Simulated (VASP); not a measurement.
# TiPt3: molecular dynamics, part 2 of 3

Wanted: temperature and structure of TiPt3 along a short trajectory. The start is a cell from a database of measured crystal structures.

VASP 6.6.1; LDA; plane waves and PAW (Pt, Ti).

So far. Step 2 (Relax the host): The run ended after 3 ionic steps, 0.021 eV below its first step, once forces and stress met EDIFFG = -0.02.

The database entry behind the starting cell is an old determination (1943), so it need not match the best structure at ambient conditions.

## Step 3: Molecular dynamics

System of this step: TiPt3. It takes space group Pm-3m (No. 221, cubic). Conventional cell: a = 3.871 Å, b = 3.871 Å, c = 3.871 Å, α = 90.00°, β = 90.00°, γ = 90.00°. Nearest to Pt lie 4 Ti at 2.74 Å and 8 Pt at 2.74 Å. Nearest to Ti lie 12 Pt at 2.74 Å. Farther neighbours are not listed.

Few k-points, a looser threshold and, at fixed cell, a modest cutoff make many steps affordable, at some cost in the accuracy of forces and more in that of pressure. The electronic smearing is set to the highest ionic temperature of the stage, and to no less than 300 K.

The input, INCAR:

```
SYSTEM = TiPt3
PREC = Normal
ENCUT = 220
EDIFF = 1E-04
NELM = 120
ISMEAR = -1
SIGMA = 0.1034
LREAL = Auto
ALGO = VeryFast
GGA = CA
NBANDS = 160
LASPH = .TRUE.
LWAVE = .FALSE.
LCHARG = .FALSE.
KPAR = 4
IBRION = 0
NSW = 150
POTIM = 2
TEBEG = 1200
TEEND = 1200
ISYM = 0
ISIF = 2
NELMIN = 4
MAXMIX = 40
NBLOCK = 1
RANDOM_SEED = 482577 0 0
NWRITE = 1
MDALGO = 5
CSVR_PERIOD = 20
```

The input, POSCAR:

```
TiPt3
1.0
    7.7422017320      0.0000000000      0.0000000000
    0.0000000000      7.7422017320      0.0000000000
    0.0000000000      0.0000000000      7.7422017320
Pt Ti
24 8
Direct
    0.2500000000      0.2500000000      0.0000000000
    0.2500000000      0.2500000000      0.5000000000
    0.2500000000      0.7500000000      0.0000000000
    0.2500000000      0.7500000000      0.5000000000
    0.7500000000      0.2500000000      0.0000000000
    0.7500000000      0.2500000000      0.5000000000
    0.7500000000      0.7500000000      0.0000000000
    0.7500000000      0.7500000000      0.5000000000
    0.2500000000      0.0000000000      0.2500000000
    0.2500000000      0.0000000000      0.7500000000
    0.2500000000      0.5000000000      0.2500000000
    0.2500000000      0.5000000000      0.7500000000
    0.7500000000      0.0000000000      0.2500000000
    0.7500000000      0.0000000000      0.7500000000
    0.7500000000      0.5000000000      0.2500000000
    0.7500000000      0.5000000000      0.7500000000
    0.0000000000      0.2500000000      0.2500000000
    0.0000000000      0.2500000000      0.7500000000
    0.0000000000      0.7500000000      0.2500000000
    0.0000000000      0.7500000000      0.7500000000
    0.5000000000      0.2500000000      0.2500000000
    0.5000000000      0.2500000000      0.7500000000
    0.5000000000      0.7500000000      0.2500000000
    0.5000000000      0.7500000000      0.7500000000
    0.0000000000      0.0000000000      0.0000000000
    0.0000000000      0.0000000000      0.5000000000
    0.0000000000      0.5000000000      0.0000000000
    0.0000000000      0.5000000000      0.5000000000
    0.5000000000      0.0000000000      0.0000000000
    0.5000000000      0.0000000000      0.5000000000
    0.5000000000      0.5000000000      0.0000000000
    0.5000000000      0.5000000000      0.5000000000
```

The input, KPOINTS:

```
Automatic mesh
0
Monkhorst-Pack
2 2 2
0 0 0
```

Potentials, in the order of the species: Pt and Ti (LDA family, release 64).

Started as:

```console
$ mpirun -np 4 vasp_std
```

The log of the run:

```text
[banner, memory and clock lines left out]
running    4 mpi-ranks, on    1 nodes
 distrk:  each k-point on    1 cores,    4 groups
 distr:  one band on    1 cores,    1 groups

 POSCAR found type information on POSCAR PtTi
 POSCAR found :  2 types and      32 ions
 LDA part: xc-table for (Slater(with rela. corr.)+CA(PZ))
 , standard interpolation
 POSCAR, INCAR and KPOINTS ok, starting setup
 FFT: planning ... GRIDC
 FFT: planning ... GRID_SOFT
 FFT: planning ... GRID
 WAVECAR not read
 prediction of wavefunctions initialized - no I/O
 entering main loop
       N       E                     dE             d eps       ncg     rms          rms(c)
RMM:   1     0.191289824800E+04    0.19129E+04   -0.58285E+04   640   0.746E+02
RMM:   2     0.386499465109E+03   -0.15264E+04   -0.15502E+04   640   0.240E+02
RMM:   3    -0.194539802079E+01   -0.38844E+03   -0.38812E+03   640   0.112E+02
RMM:   4    -0.138016728642E+03   -0.13607E+03   -0.11752E+03   640   0.940E+01
RMM:   5    -0.202028585244E+03   -0.64012E+02   -0.55718E+02   640   0.545E+01
RMM:   6    -0.242103894515E+03   -0.40075E+02   -0.32917E+02   640   0.507E+01
RMM:   7    -0.263369256552E+03   -0.21265E+02   -0.20229E+02   640   0.310E+01
RMM:   8    -0.279738379449E+03   -0.16369E+02   -0.13016E+02   640   0.304E+01
RMM:   9    -0.297403160863E+03   -0.17665E+02   -0.17263E+02  1878   0.180E+01
RMM:  10    -0.301533063137E+03   -0.41299E+01   -0.41507E+01  1839   0.415E+00
RMM:  11    -0.302379567003E+03   -0.84650E+00   -0.81292E+00  1829   0.154E+00
RMM:  12    -0.302518089196E+03   -0.13852E+00   -0.12405E+00  1714   0.594E-01    0.736E+01
RMM:  13    -0.285171236227E+03    0.17347E+02   -0.11708E+02  2381   0.259E+01    0.318E+01
RMM:  14    -0.296463938822E+03   -0.11293E+02   -0.17881E+02  2475   0.297E+01    0.326E+01
RMM:  15    -0.279516150483E+03    0.16948E+02   -0.22227E+01  2226   0.100E+01    0.149E+01
RMM:  16    -0.278556225494E+03    0.95992E+00   -0.44371E+01  2391   0.125E+01    0.137E+01
RMM:  17    -0.276253404558E+03    0.23028E+01   -0.83795E+00  2088   0.620E+00    0.138E+00
RMM:  18    -0.276304192817E+03   -0.50788E-01   -0.41698E-01  1636   0.124E+00    0.201E+00
RMM:  19    -0.276314366737E+03   -0.10174E-01   -0.11121E-01  1702   0.435E-01    0.196E+00
RMM:  20    -0.276300150078E+03    0.14217E-01   -0.30269E-02  1538   0.208E-01    0.172E+00
RMM:  21    -0.276279496872E+03    0.20653E-01   -0.27739E-02  1495   0.235E-01    0.132E+00
RMM:  22    -0.276260651954E+03    0.18845E-01   -0.49084E-02  1728   0.335E-01    0.673E-01
RMM:  23    -0.276255822341E+03    0.48296E-02   -0.35973E-02  1707   0.299E-01    0.981E-02
RMM:  24    -0.276257277134E+03   -0.14548E-02   -0.15798E-02  1563   0.926E-02    0.643E-02
RMM:  25    -0.276258253440E+03   -0.97631E-03   -0.85550E-03  1167   0.583E-02    0.110E-01
RMM:  26    -0.276258927271E+03   -0.67383E-03   -0.80789E-03   856   0.340E-02    0.737E-02
RMM:  27    -0.276259407088E+03   -0.47982E-03   -0.54571E-03   869   0.234E-02    0.408E-02
RMM:  28    -0.276259845207E+03   -0.43812E-03   -0.45846E-03   854   0.190E-02    0.188E-02
RMM:  29    -0.276260191482E+03   -0.34627E-03   -0.34827E-03   681   0.132E-02    0.126E-02
RMM:  30    -0.276260473262E+03   -0.28178E-03   -0.28252E-03   707   0.129E-02    0.433E-03
RMM:  31    -0.276260707868E+03   -0.23461E-03   -0.23310E-03   650   0.110E-02    0.690E-03
RMM:  32    -0.276260919012E+03   -0.21114E-03   -0.20372E-03   514   0.898E-03    0.316E-03
RMM:  33    -0.276261079166E+03   -0.16015E-03   -0.15630E-03   366   0.662E-03    0.279E-03
RMM:  34    -0.276261203264E+03   -0.12410E-03   -0.12324E-03   332   0.616E-03    0.362E-03
RMM:  35    -0.276261312560E+03   -0.10930E-03   -0.10868E-03   331   0.589E-03    0.465E-03
RMM:  36    -0.276261398448E+03   -0.85888E-04   -0.85202E-04   313   0.563E-03
      1 T=  1200. E= -.27145343E+03 F= -.27626140E+03 E0= -.27592853E+03  EK= 0.48080E+01 SP= 0.00E+00 SK= 0.00E+00
 bond charge predicted
       N       E                     dE             d eps       ncg     rms          rms(c)
RMM:   1    -0.276156801845E+03    0.10451E+00   -0.80623E+00  1280   0.607E+00    0.637E-01
RMM:   2    -0.276226401189E+03   -0.69599E-01   -0.72711E-01  1308   0.242E+00    0.391E-01
RMM:   3    -0.276239637808E+03   -0.13237E-01   -0.14852E-01  1501   0.926E-01    0.327E-01
RMM:   4    -0.276243002689E+03   -0.33649E-02   -0.44714E-02  1844   0.442E-01    0.258E-01
RMM:   5    -0.276242731978E+03    0.27071E-03   -0.35593E-03  1549   0.921E-02    0.191E-01
RMM:   6    -0.276242495870E+03    0.23611E-03   -0.33751E-03  1423   0.120E-01    0.103E-01
RMM:   7    -0.276242478856E+03    0.17014E-04   -0.10908E-03  1095   0.624E-02    0.733E-02
RMM:   8    -0.276242436803E+03    0.42053E-04   -0.60523E-04   885   0.414E-02
      2 T=  1114. E= -.27177735E+03 F= -.27624244E+03 E0= -.27590906E+03  EK= 0.44651E+01 SP= 0.00E+00 SK= 0.00E+00
[... from here on, the cycles between the ionic steps are left out ...]
      3 T=  1083. E= -.27185094E+03 F= -.27618933E+03 E0= -.27585621E+03  EK= 0.43384E+01 SP= 0.00E+00 SK= 0.00E+00
      5 T=   965. E= -.27212295E+03 F= -.27599011E+03 E0= -.27566350E+03  EK= 0.38672E+01 SP= 0.00E+00 SK= 0.00E+00
      7 T=   808. E= -.27245861E+03 F= -.27569673E+03 E0= -.27537666E+03  EK= 0.32381E+01 SP= 0.00E+00 SK= 0.00E+00
      9 T=   888. E= -.27175214E+03 F= -.27531064E+03 E0= -.27499993E+03  EK= 0.35585E+01 SP= 0.00E+00 SK= 0.00E+00
     11 T=   812. E= -.27156496E+03 F= -.27481792E+03 E0= -.27451566E+03  EK= 0.32530E+01 SP= 0.00E+00 SK= 0.00E+00
     13 T=   742. E= -.27128978E+03 F= -.27426447E+03 E0= -.27397081E+03  EK= 0.29747E+01 SP= 0.00E+00 SK= 0.00E+00
     15 T=   688. E= -.27092795E+03 F= -.27368588E+03 E0= -.27339999E+03  EK= 0.27579E+01 SP= 0.00E+00 SK= 0.00E+00
     17 T=   608. E= -.27066977E+03 F= -.27310734E+03 E0= -.27282808E+03  EK= 0.24376E+01 SP= 0.00E+00 SK= 0.00E+00
     19 T=   625. E= -.27006895E+03 F= -.27257455E+03 E0= -.27230021E+03  EK= 0.25056E+01 SP= 0.00E+00 SK= 0.00E+00
     21 T=   589. E= -.26974643E+03 F= -.27210531E+03 E0= -.27183451E+03  EK= 0.23589E+01 SP= 0.00E+00 SK= 0.00E+00
     23 T=   718. E= -.26887454E+03 F= -.27175307E+03 E0= -.27148428E+03  EK= 0.28785E+01 SP= 0.00E+00 SK= 0.00E+00
     25 T=   759. E= -.26845888E+03 F= -.27150043E+03 E0= -.27123225E+03  EK= 0.30416E+01 SP= 0.00E+00 SK= 0.00E+00
     27 T=   739. E= -.26840967E+03 F= -.27137227E+03 E0= -.27110285E+03  EK= 0.29626E+01 SP= 0.00E+00 SK= 0.00E+00
     29 T=   786. E= -.26820083E+03 F= -.27135002E+03 E0= -.27107774E+03  EK= 0.31492E+01 SP= 0.00E+00 SK= 0.00E+00
     31 T=   872. E= -.26790166E+03 F= -.27139456E+03 E0= -.27111825E+03  EK= 0.34929E+01 SP= 0.00E+00 SK= 0.00E+00
     33 T=   972. E= -.26756894E+03 F= -.27146583E+03 E0= -.27118433E+03  EK= 0.38969E+01 SP= 0.00E+00 SK= 0.00E+00
     35 T=  1053. E= -.26730633E+03 F= -.27152450E+03 E0= -.27123725E+03  EK= 0.42182E+01 SP= 0.00E+00 SK= 0.00E+00
     37 T=  1009. E= -.26749093E+03 F= -.27153502E+03 E0= -.27124282E+03  EK= 0.40441E+01 SP= 0.00E+00 SK= 0.00E+00
     39 T=  1064. E= -.26721978E+03 F= -.27148209E+03 E0= -.27118650E+03  EK= 0.42623E+01 SP= 0.00E+00 SK= 0.00E+00
     41 T=  1118. E= -.26688033E+03 F= -.27136140E+03 E0= -.27106438E+03  EK= 0.44811E+01 SP= 0.00E+00 SK= 0.00E+00
     43 T=   962. E= -.26731620E+03 F= -.27116947E+03 E0= -.27087336E+03  EK= 0.38533E+01 SP= 0.00E+00 SK= 0.00E+00
     45 T=   846. E= -.26755379E+03 F= -.27094414E+03 E0= -.27065085E+03  EK= 0.33903E+01 SP= 0.00E+00 SK= 0.00E+00
     47 T=   804. E= -.26749175E+03 F= -.27071192E+03 E0= -.27042203E+03  EK= 0.32202E+01 SP= 0.00E+00 SK= 0.00E+00
     49 T=   872. E= -.26699178E+03 F= -.27048762E+03 E0= -.27020189E+03  EK= 0.34958E+01 SP= 0.00E+00 SK= 0.00E+00
     51 T=   900. E= -.26668229E+03 F= -.27028807E+03 E0= -.27000591E+03  EK= 0.36058E+01 SP= 0.00E+00 SK= 0.00E+00
     53 T=  1016. E= -.26606184E+03 F= -.27013154E+03 E0= -.26985197E+03  EK= 0.40697E+01 SP= 0.00E+00 SK= 0.00E+00
     55 T=  1042. E= -.26584473E+03 F= -.27001895E+03 E0= -.26974192E+03  EK= 0.41742E+01 SP= 0.00E+00 SK= 0.00E+00
     57 T=  1237. E= -.26499102E+03 F= -.26994773E+03 E0= -.26967209E+03  EK= 0.49567E+01 SP= 0.00E+00 SK= 0.00E+00
     59 T=  1152. E= -.26527232E+03 F= -.26989012E+03 E0= -.26961541E+03  EK= 0.46178E+01 SP= 0.00E+00 SK= 0.00E+00
     61 T=  1083. E= -.26550091E+03 F= -.26984258E+03 E0= -.26956821E+03  EK= 0.43417E+01 SP= 0.00E+00 SK= 0.00E+00
     63 T=  1097. E= -.26541187E+03 F= -.26980954E+03 E0= -.26953516E+03  EK= 0.43977E+01 SP= 0.00E+00 SK= 0.00E+00
     65 T=  1169. E= -.26511001E+03 F= -.26979233E+03 E0= -.26951766E+03  EK= 0.46823E+01 SP= 0.00E+00 SK= 0.00E+00
     67 T=  1178. E= -.26506622E+03 F= -.26978727E+03 E0= -.26951284E+03  EK= 0.47210E+01 SP= 0.00E+00 SK= 0.00E+00
     69 T=  1000. E= -.26579054E+03 F= -.26979925E+03 E0= -.26952492E+03  EK= 0.40087E+01 SP= 0.00E+00 SK= 0.00E+00
     71 T=   997. E= -.26586220E+03 F= -.26985552E+03 E0= -.26958163E+03  EK= 0.39933E+01 SP= 0.00E+00 SK= 0.00E+00
     73 T=   998. E= -.26597095E+03 F= -.26996849E+03 E0= -.26969517E+03  EK= 0.39975E+01 SP= 0.00E+00 SK= 0.00E+00
     75 T=   938. E= -.26638105E+03 F= -.27014096E+03 E0= -.26986738E+03  EK= 0.37599E+01 SP= 0.00E+00 SK= 0.00E+00
     77 T=  1056. E= -.26613608E+03 F= -.27036950E+03 E0= -.27009555E+03  EK= 0.42334E+01 SP= 0.00E+00 SK= 0.00E+00
     79 T=  1102. E= -.26624341E+03 F= -.27065732E+03 E0= -.27038270E+03  EK= 0.44139E+01 SP= 0.00E+00 SK= 0.00E+00
     81 T=  1502. E= -.26494978E+03 F= -.27097027E+03 E0= -.27069470E+03  EK= 0.60205E+01 SP= 0.00E+00 SK= 0.00E+00
     83 T=  1338. E= -.26592663E+03 F= -.27128988E+03 E0= -.27101283E+03  EK= 0.53632E+01 SP= 0.00E+00 SK= 0.00E+00
     85 T=  1387. E= -.26599500E+03 F= -.27155229E+03 E0= -.27127405E+03  EK= 0.55573E+01 SP= 0.00E+00 SK= 0.00E+00
     87 T=  1555. E= -.26553217E+03 F= -.27176494E+03 E0= -.27148547E+03  EK= 0.62328E+01 SP= 0.00E+00 SK= 0.00E+00
     89 T=  1479. E= -.26597898E+03 F= -.27190403E+03 E0= -.27162365E+03  EK= 0.59250E+01 SP= 0.00E+00 SK= 0.00E+00
     91 T=  1499. E= -.26594620E+03 F= -.27195369E+03 E0= -.27167285E+03  EK= 0.60075E+01 SP= 0.00E+00 SK= 0.00E+00
     93 T=  1642. E= -.26533892E+03 F= -.27192027E+03 E0= -.27163950E+03  EK= 0.65814E+01 SP= 0.00E+00 SK= 0.00E+00
     95 T=  1531. E= -.26565581E+03 F= -.27179206E+03 E0= -.27151146E+03  EK= 0.61363E+01 SP= 0.00E+00 SK= 0.00E+00
     97 T=  1423. E= -.26590136E+03 F= -.27160353E+03 E0= -.27132362E+03  EK= 0.57022E+01 SP= 0.00E+00 SK= 0.00E+00
     99 T=  1403. E= -.26577950E+03 F= -.27140067E+03 E0= -.27112123E+03  EK= 0.56212E+01 SP= 0.00E+00 SK= 0.00E+00
    101 T=  1512. E= -.26515641E+03 F= -.27121548E+03 E0= -.27093654E+03  EK= 0.60591E+01 SP= 0.00E+00 SK= 0.00E+00
    103 T=  1456. E= -.26523635E+03 F= -.27106891E+03 E0= -.27079036E+03  EK= 0.58326E+01 SP= 0.00E+00 SK= 0.00E+00
    105 T=  1525. E= -.26487499E+03 F= -.27098586E+03 E0= -.27070780E+03  EK= 0.61109E+01 SP= 0.00E+00 SK= 0.00E+00
    107 T=  1395. E= -.26537721E+03 F= -.27096549E+03 E0= -.27068833E+03  EK= 0.55883E+01 SP= 0.00E+00 SK= 0.00E+00
    109 T=  1430. E= -.26527211E+03 F= -.27100181E+03 E0= -.27072533E+03  EK= 0.57297E+01 SP= 0.00E+00 SK= 0.00E+00
    111 T=  1450. E= -.26525859E+03 F= -.27106757E+03 E0= -.27079180E+03  EK= 0.58090E+01 SP= 0.00E+00 SK= 0.00E+00
    113 T=  1404. E= -.26549985E+03 F= -.27112756E+03 E0= -.27085194E+03  EK= 0.56277E+01 SP= 0.00E+00 SK= 0.00E+00
    115 T=  1383. E= -.26561939E+03 F= -.27116208E+03 E0= -.27088613E+03  EK= 0.55427E+01 SP= 0.00E+00 SK= 0.00E+00
    117 T=  1244. E= -.26618227E+03 F= -.27116865E+03 E0= -.27089215E+03  EK= 0.49864E+01 SP= 0.00E+00 SK= 0.00E+00
    119 T=  1345. E= -.26576696E+03 F= -.27115839E+03 E0= -.27088064E+03  EK= 0.53914E+01 SP= 0.00E+00 SK= 0.00E+00
    121 T=  1462. E= -.26527023E+03 F= -.27112910E+03 E0= -.27085008E+03  EK= 0.58589E+01 SP= 0.00E+00 SK= 0.00E+00
    123 T=  1661. E= -.26441003E+03 F= -.27106689E+03 E0= -.27078649E+03  EK= 0.66569E+01 SP= 0.00E+00 SK= 0.00E+00
    125 T=  1435. E= -.26520846E+03 F= -.27095969E+03 E0= -.27067885E+03  EK= 0.57512E+01 SP= 0.00E+00 SK= 0.00E+00
    127 T=  1328. E= -.26551607E+03 F= -.27083761E+03 E0= -.27055715E+03  EK= 0.53215E+01 SP= 0.00E+00 SK= 0.00E+00
    129 T=  1375. E= -.26521505E+03 F= -.27072551E+03 E0= -.27044597E+03  EK= 0.55105E+01 SP= 0.00E+00 SK= 0.00E+00
    131 T=  1279. E= -.26549971E+03 F= -.27062410E+03 E0= -.27034596E+03  EK= 0.51244E+01 SP= 0.00E+00 SK= 0.00E+00
    133 T=  1075. E= -.26624555E+03 F= -.27055457E+03 E0= -.27027755E+03  EK= 0.43090E+01 SP= 0.00E+00 SK= 0.00E+00
    135 T=  1083. E= -.26620805E+03 F= -.27054881E+03 E0= -.27027259E+03  EK= 0.43408E+01 SP= 0.00E+00 SK= 0.00E+00
    137 T=  1091. E= -.26623918E+03 F= -.27060982E+03 E0= -.27033392E+03  EK= 0.43706E+01 SP= 0.00E+00 SK= 0.00E+00
    139 T=  1067. E= -.26646545E+03 F= -.27074251E+03 E0= -.27046650E+03  EK= 0.42771E+01 SP= 0.00E+00 SK= 0.00E+00
    141 T=  1072. E= -.26664187E+03 F= -.27093654E+03 E0= -.27065955E+03  EK= 0.42947E+01 SP= 0.00E+00 SK= 0.00E+00
    143 T=  1141. E= -.26660801E+03 F= -.27118131E+03 E0= -.27090306E+03  EK= 0.45733E+01 SP= 0.00E+00 SK= 0.00E+00
    145 T=  1267. E= -.26638663E+03 F= -.27146521E+03 E0= -.27118486E+03  EK= 0.50786E+01 SP= 0.00E+00 SK= 0.00E+00
    147 T=  1262. E= -.26669306E+03 F= -.27174993E+03 E0= -.27146772E+03  EK= 0.50569E+01 SP= 0.00E+00 SK= 0.00E+00
    149 T=  1417. E= -.26632552E+03 F= -.27200242E+03 E0= -.27171852E+03  EK= 0.56769E+01 SP= 0.00E+00 SK= 0.00E+00
Information: wavefunction orthogonal band  154  0.8925
Information: wavefunction orthogonal band  158  0.8942
 bond charge predicted
 prediction of wavefunctions
       N       E                     dE             d eps       ncg     rms          rms(c)
RMM:   1    -0.272119727811E+03   -0.11738E+00   -0.57229E-02  1829   0.381E-01    0.172E-02
RMM:   2    -0.272120611887E+03   -0.88408E-03   -0.98093E-03  1631   0.109E-01    0.119E-02
RMM:   3    -0.272120848968E+03   -0.23708E-03   -0.23023E-03  1264   0.491E-02    0.829E-03
RMM:   4    -0.272120998925E+03   -0.14996E-03   -0.14993E-03   894   0.265E-02    0.658E-03
RMM:   5    -0.272121073908E+03   -0.74982E-04   -0.73079E-04   823   0.188E-02
    150 T=  1452. E= -.26630164E+03 F= -.27212107E+03 E0= -.27183684E+03  EK= 0.58194E+01 SP= 0.00E+00 SK= 0.00E+00
Information: wavefunction orthogonal band  152  0.8998
Information: wavefunction orthogonal band  159  0.8880
 bond charge predicted
 prediction of wavefunctions
 wavefunctions rotated
```

Wall time 32 min (4 MPI ranks of AMD EPYC 7R43, shared host); peak memory 0.96 GiB.

(Continued in part 3 of 3.)

[Lines on the potential files, build, host, timing and source positions are cut from VASP's logs without a mark.]

[Logs are printed without paths, hosts, clocks, repeated set-up lines and the standing remarks that a program may print on its own settings, such as how far it seeks lower states.]

[Hosts, paths, dates, database ids (printed as entryN), source tags and the programs' standing remarks are cut or masked in the printed files.]

[Runs that stopped without an error message from VASP are left out.]
